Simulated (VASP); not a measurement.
# KMgF3 (Pm-3m) in VASP: a series of runs

The runs below take KMgF3 through single point, relaxation of cell and atoms, with PBEsol+D3(BJ).

Everything below comes from runs of VASP 6.6.1. Logs are shortened: lines on timing, memory, paths and dates and some standing lists are left out, and cuts for length are marked.

**1. Starting point**

It takes space group Pm-3m (No. 221, cubic). Conventional cell: a = 3.956 Å, b = 3.956 Å, c = 3.956 Å, α = 90.00°, β = 90.00°, γ = 90.00°. K (site symmetry m-3m) has 12 F at 2.80 Å as nearest neighbours. Around Mg (site symmetry m-3m) lie 6 F at 1.98 Å. Around F (site symmetry 4/mmm) lie 2 Mg at 1.98 Å.

**2. Single point, PBEsol+D3(BJ)**

INCAR

```
PREC     = Accurate       # precision mode
ENCUT    = 520            # plane-wave cutoff, eV
EDIFF    = 1E-7           # SCF threshold, eV
ISMEAR   = 0              # smearing method
SIGMA    = 0.02           # smearing width, eV
LREAL    = False          # projectors in reciprocal space
LASPH    = True           # aspherical terms in the spheres
NELM     = 80             # most SCF steps
ALGO     = Normal         # electronic algorithm
ISIF     = 2              # what is computed and relaxed
LWAVE    = False          # write WAVECAR
LCHARG   = True           # write CHGCAR
GGA      = PS             # functional
IVDW     = 12             # dispersion correction
LELF     = True           # ELF
LVHAR    = True         
NBANDS   = 24             # bands
```

KPOINTS

```
regular mesh
0
Gamma
  6 6 6
```

POSCAR

```
KMgF3
1.0
    3.9556997398      0.0000000000      0.0000000000
    0.0000000000      3.9556997398      0.0000000000
    0.0000000000      0.0000000000      3.9556997398
K Mg F
1 1 3
Direct
    0.5000000000      0.5000000000      0.5000000000
    0.0000000000      0.0000000000      0.0000000000
    0.5000000000      0.0000000000      0.0000000000
    0.0000000000      0.5000000000      0.0000000000
    0.0000000000      0.0000000000      0.5000000000
```

Potentials or basis: VASP PAW PBE potentials, release 64 (K_sv, Mg, F).

Run with:

```console
$ cat potpaw_PBE.64/K_sv/POTCAR potpaw_PBE.64/Mg/POTCAR potpaw_PBE.64/F/POTCAR > POTCAR
$ mpirun -np 1 vasp_std > vasp.out
```

OUTCAR:

```text
PREC = Accurate
   ENCUT = 520
   EDIFF = 1E-7
   ISMEAR = 0
   LREAL = False
   LASPH = True
   NELM = 80
   ISIF = 2
   GGA = PS
   IVDW = 12
 IVDW          = 12

 ion  position               nearest neighbor table
   1  0.500  0.500  0.500-   3 2.80   4 2.80   5 2.80   3 2.80   4 2.80   3 2.80   5 2.80   3 2.80
                             4 2.80   5 2.80   4 2.80   5 2.80   2 3.43   2 3.43   2 3.43   2 3.43
   2  0.000  0.000  0.000-   3 1.98   4 1.98   5 1.98   5 1.98   4 1.98   3 1.98   1 3.43   1 3.43
                             1 3.43   1 3.43   1 3.43   1 3.43   1 3.43   1 3.43
   3  0.500  0.000  0.000-   2 1.98   2 1.98   1 2.80   1 2.80   1 2.80   1 2.80
   4  0.000  0.500  0.000-   2 1.98   2 1.98   1 2.80   1 2.80   1 2.80   1 2.80
   5  0.000  0.000  0.500-   2 1.98   2 1.98   1 2.80   1 2.80   1 2.80   1 2.80

  LATTYP: Found a simple cubic cell.
 ALAT       =     3.9556997398

  Lattice vectors:

 A1 = (   3.9556997398,   0.0000000000,   0.0000000000)
 A2 = (   0.0000000000,   3.9556997398,   0.0000000000)
 A3 = (   0.0000000000,   0.0000000000,   3.9556997398)

Analysis of symmetry for initial positions (statically):
=====================================================================
 Subroutine PRICEL returns:
 Original cell was already a primitive cell.

 Routine SETGRP: Setting up the symmetry group for a
 simple cubic supercell.

 Subroutine GETGRP returns: Found 48 space group operations
 (whereof 48 operations were pure point group operations)
 out of a pool of 48 trial point group operations.

The static configuration has the point symmetry O_h .

Analysis of symmetry for dynamics (positions and initial velocities):
=====================================================================
 Subroutine PRICEL returns:
 Original cell was already a primitive cell.

 Routine SETGRP: Setting up the symmetry group for a
 simple cubic supercell.

 Subroutine GETGRP returns: Found 48 space group operations
 (whereof 48 operations were pure point group operations)
 out of a pool of 48 trial point group operations.

The dynamic configuration has the point symmetry O_h .

 Subroutine INISYM returns: Found 48 space group operations
 (whereof 48 operations are pure point group operations),
 and found     1 'primitive' translations

----------------------------------------------------------------------------------------

                                     Primitive cell

  volume of cell :      61.8971

[... 93 lines left out ...]
   IBRION =     -1    ionic relax: 0-MD 1-quasi-New 2-CG
   NFREE  =      0    steps in history (QN), initial steepest desc. (CG)
   ISIF   =      2    stress and relaxation
   ISYM   =      2    0-nonsym 1-usesym 2-fastsym
   POTIM  = 0.5000    time-step for ionic-motion
   TEBEG  =    0.0;   TEEND  =   0.0 temperature during run
   PSTRESS=    0.0 pullay stress
   NELECT =      32.0000    total number of electrons
   NUPDOWN=      -1.0000    fix difference up-down
   EMIN   =  10.00;   EMAX   =-10.00  energy-range for DOS
   EFERMI =   0.00;   METHOD = LEGACY
   ISMEAR =     0;   SIGMA  =   0.02  broadening in eV -4-tet -1-fermi 0-gaus
   EFERMI_NEDOS =   21; number of points for ismear=-14 and -15
   IALGO  =     38    algorithm
   IMIX   =      4    mixing-type and parameters
     AMIX     =   0.40;   BMIX     =  1.00
     AMIX_MAG =   1.60;   BMIX_MAG =  1.00
  volume/ion in A,a.u.               =      12.38        83.54
  Fermi-wavevector in a.u.,A,eV,Ry     =   1.313918  2.482944 23.488823  1.726380
  Thomas-Fermi vector in A             =   2.444207
   LORBIT       =      0    0 simple, 1 ext, 2 COOP (PROOUT), +10 PAW based schemes
   GGA     = PS    functional components
   LHFCALC =     F    Hartree Fock is set to
   AEXX    =    0.0000 exact exchange contribution
   IVDW    =    12    specifies the selected vdW correction
   LEPSILON=     F    determine dielectric tensor
   LRPA    =     F    only Hartree local field effects (RPA)
 non-spin polarized calculation
 Gauss-broadening in eV      SIGMA  =   0.02
  energy-cutoff  :      520.00
  volume of cell :       61.90
 maximum number of plane-waves:      1743
 NGX is ok and might be reduce to    30
   NGX = 15   NGY = 15   NGZ = 15

 number of electron      31.9999962 magnetization

 Free energy of the ion-electron system (eV)
  ---------------------------------------------------
  ext. energy  EPLUGINS =         0.00000000
  ---------------------------------------------------
  free energy    TOTEN  =       -25.25278161 eV

  energy without entropy =      -25.25278161  energy(sigma->0) =      -25.25278161

 E-fermi :  -1.4103     XC(G=0): -10.0636

 val. band max:       -1.5907959983   @ k =   0.5000   0.5000   0.5000
 cond. band min:       5.7022985701   @ k =   0.0000   0.0000   0.0000
 fundamental gap:      7.2930945684
 Fermi energy:        -1.4103372033

 k-point     1 :       0.0000    0.0000    0.0000
  band No.  band energies     occupation
      1     -27.0233      2.00000
      2     -21.6641      2.00000
      3     -20.9637      2.00000
      4     -20.9637      2.00000
      5     -10.5921      2.00000
      6     -10.5921      2.00000
[... 529 lines left out ...]
     23      13.5890      0.00000
     24      13.5890      0.00000

------------------------ aborting loop because EDIFF is reached ----------------------------------------

 Edisp (eV)   -0.76856

 E8    (eV) :    -0.4997

  FORCE on cell =-STRESS in cart. coord.  units (eV):
  Direction    XX          YY          ZZ          XY          YZ          ZX
  --------------------------------------------------------------------------------------
  -------------------------------------------------------------------------------------
  Total      -0.14510    -0.14510    -0.14510    -0.00000    -0.00000     0.00000
  in kB      -3.75591    -3.75591    -3.75591    -0.00000    -0.00000     0.00000
  external pressure =       -3.76 kB  Pullay stress =        0.00 kB

 VOLUME and BASIS-vectors are now :
 -----------------------------------------------------------------------------
  energy-cutoff  :      520.00
  volume of cell :       61.90
      direct lattice vectors                 reciprocal lattice vectors
     3.955699740  0.000000000  0.000000000     0.252799774  0.000000000  0.000000000
     0.000000000  3.955699740  0.000000000     0.000000000  0.252799774  0.000000000
     0.000000000  0.000000000  3.955699740     0.000000000  0.000000000  0.252799774

 POSITION                                       TOTAL-FORCE (eV/Angst)
 -----------------------------------------------------------------------------------
      1.97785      1.97785      1.97785         0.000000      0.000000      0.000000
      0.00000      0.00000      0.00000         0.000000      0.000000      0.000000
      1.97785      0.00000      0.00000         0.000000      0.000000      0.000000
      0.00000      1.97785      0.00000         0.000000      0.000000      0.000000
      0.00000      0.00000      1.97785         0.000000      0.000000      0.000000
 -----------------------------------------------------------------------------------
    total drift:                                0.000000     -0.000000      0.000000

  FREE ENERGIE OF THE ION-ELECTRON SYSTEM (eV)
  ---------------------------------------------------
  free  energy   TOTEN  =       -26.0213408106 eV

  energy  without entropy=      -26.0213408106  energy(sigma->0) =      -26.02134081
```

OSZICAR:

```text
N       E                     dE             d eps       ncg     rms          rms(c)
DAV:   1     0.217688119229E+03    0.21769E+03   -0.17538E+04  1024   0.129E+03
DAV:   2    -0.157248432233E+02   -0.23341E+03   -0.22565E+03  1240   0.342E+02
DAV:   3    -0.266501438424E+02   -0.10925E+02   -0.10865E+02  1416   0.678E+01
DAV:   4    -0.271232754424E+02   -0.47313E+00   -0.47308E+00  1248   0.886E+00
DAV:   5    -0.271262293875E+02   -0.29539E-02   -0.29539E-02  1328   0.732E-01    0.818E+00
DAV:   6    -0.252813943734E+02    0.18448E+01   -0.57470E+00  1088   0.176E+01    0.418E+00
DAV:   7    -0.252628773085E+02    0.18517E-01   -0.25440E-01  1160   0.279E+00    0.247E+00
DAV:   8    -0.252532687927E+02    0.96085E-02   -0.64989E-02  1208   0.234E+00    0.308E-01
DAV:   9    -0.252526177001E+02    0.65109E-03   -0.13673E-02  1232   0.816E-01    0.145E-01
DAV:  10    -0.252528088876E+02   -0.19119E-03   -0.85411E-04  1104   0.200E-01    0.110E-01
DAV:  11    -0.252527819198E+02    0.26968E-04   -0.13574E-04  1192   0.882E-02    0.341E-02
DAV:  12    -0.252527816143E+02    0.30558E-06   -0.20150E-05  1240   0.348E-02    0.299E-03
DAV:  13    -0.252527817562E+02   -0.14193E-06   -0.14497E-06  1280   0.610E-03    0.211E-03
DAV:  14    -0.252527815953E+02    0.16086E-06   -0.16493E-07   928   0.295E-03    0.110E-03
DAV:  15    -0.252527816119E+02   -0.16608E-07   -0.30561E-08   792   0.143E-03
   1 F= -.26021341E+02 E0= -.26021341E+02  d E =-.695885E-39
```

Wall time 29 s (1 thread of Intel Xeon Platinum 8259CL at 2.50GHz (Skylake/Cascade Lake), shared host); peak memory 0.19 GiB.

Results:

```
Free energy                : -26.0213 eV
Pressure                   : -0.4 GPa
Band gap on the k mesh     : 7.29 eV, indirect (least direct gap 7.62 eV)
Dispersion energy per atom : -0.154 eV
```

Caveat: the PAW data sets were made with another functional, which shifts forces and pressure a little. A hybrid or GW would open this gap; PBEsol tends to underestimate it.

**3. Relaxation of cell and atoms, PBEsol+D3(BJ)**

This run uses another cell than the first one, of 12.67 Å³/atom, 1.023 times its volume.

INCAR

```
SYSTEM = KMgF3
ALGO = Normal
EDIFF = 1E-6
EDIFFG = -0.005
ENCUT = 600
GGA = PS
IBRION = 2
ISIF = 3
ISMEAR = 0
IVDW = 12
LASPH = .TRUE.
LCHARG = .FALSE.
LREAL = .FALSE.
LWAVE = .FALSE.
NELM = 100
NSW = 80
PREC = Accurate
SIGMA = 0.02
```

KPOINTS

```
k-points
0
G
  6 6 6
  0 0 0
```

Changes to POSCAR since step 2:

```diff
@@ -2,5 +2,5 @@
 1.0
-    3.9556997398      0.0000000000      0.0000000000
-    0.0000000000      3.9556997398      0.0000000000
-    0.0000000000      0.0000000000      3.9556997398
+    3.9859000000      0.0000000000      0.0000000000
+    0.0000000000      3.9859000000      0.0000000000
+    0.0000000000      0.0000000000      3.9859000000
 K Mg F
```

Potentials or basis: VASP PAW PBE potentials, release 64 (K_sv, Mg, F).

Run with:

```console
$ cat potpaw_PBE.64/K_sv/POTCAR potpaw_PBE.64/Mg/POTCAR potpaw_PBE.64/F/POTCAR > POTCAR
$ mpirun -np 1 vasp_std > vasp.out
```

It took 48 s on 1 thread of Intel Xeon Platinum 8259CL at 2.50GHz (Skylake/Cascade Lake), shared host; peak memory 0.21 GiB.

It converged, with:

- Free energy: -26.0331 eV
- Relaxed volume: 12.30 Å³/atom
- Relaxed cell: a = 3.947 Å, b = 3.947 Å, c = 3.947 Å, α = 90.00°, β = 90.00°, γ = 90.00°
- Space group after relaxing (to 0.05 Å): Pm-3m (No. 221)
- Energy gained by relaxing: 2.5 meV/atom
- Ionic steps: 3
- Pressure after relaxing: 0.0 GPa
- Band gap on the k mesh: 7.34 eV, indirect (least direct gap 7.67 eV)
- Dispersion energy per atom: -0.155 eV

Step by step:
```tsv
step	energy change (eV)	largest force (eV/Å)	pressure (GPa)	volume (Å³)
1	0.0000	0.0000	-2.16	63.33
2	-0.0123	0.0000	-0.34	61.78
3	-0.0125	0.0000	0.00	61.51
```

Final structure:
```
CELL_PARAMETERS angstrom
3.94748 0.00000 0.00000
0.00000 3.94748 0.00000
0.00000 0.00000 3.94748
ATOMIC_POSITIONS crystal
K 0.50000 0.50000 0.50000
Mg 0.00000 0.00000 0.00000
F 0.50000 0.00000 0.00000
F 0.00000 0.50000 0.00000
F 0.00000 0.00000 0.50000
```

Levels at points of the mesh, in eV from the valence-band top:
| k point | band 12 | band 13 | band 14 | band 15 | band 16 | band 17 | band 18 | band 19 | band 20 |
| --- | --- | --- | --- | --- | --- | --- | --- | --- | --- |
| (0.00, 0.00, 0.00) | -0.66 | -0.66 | -0.32 | -0.32 | -0.32 | 7.34 | 9.98 | 9.98 | 12.21 |
| (0.50, 0.00, 0.00) | -0.93 | -0.91 | -0.91 | -0.55 | -0.55 | 10.14 | 10.59 | 11.08 | 12.88 |
| (0.50, 0.50, 0.00) | -1.11 | -1.11 | -0.93 | -0.93 | -0.02 | 10.98 | 11.73 | 12.72 | 12.72 |
| (0.50, 0.50, 0.50) | -1.15 | -1.15 | 0.00 | 0.00 | 0.00 | 10.42 | 10.42 | 10.42 | 14.05 |

Caveat: the PAW data sets were made with another functional, which shifts forces and pressure a little. A k mesh can miss the band edges.
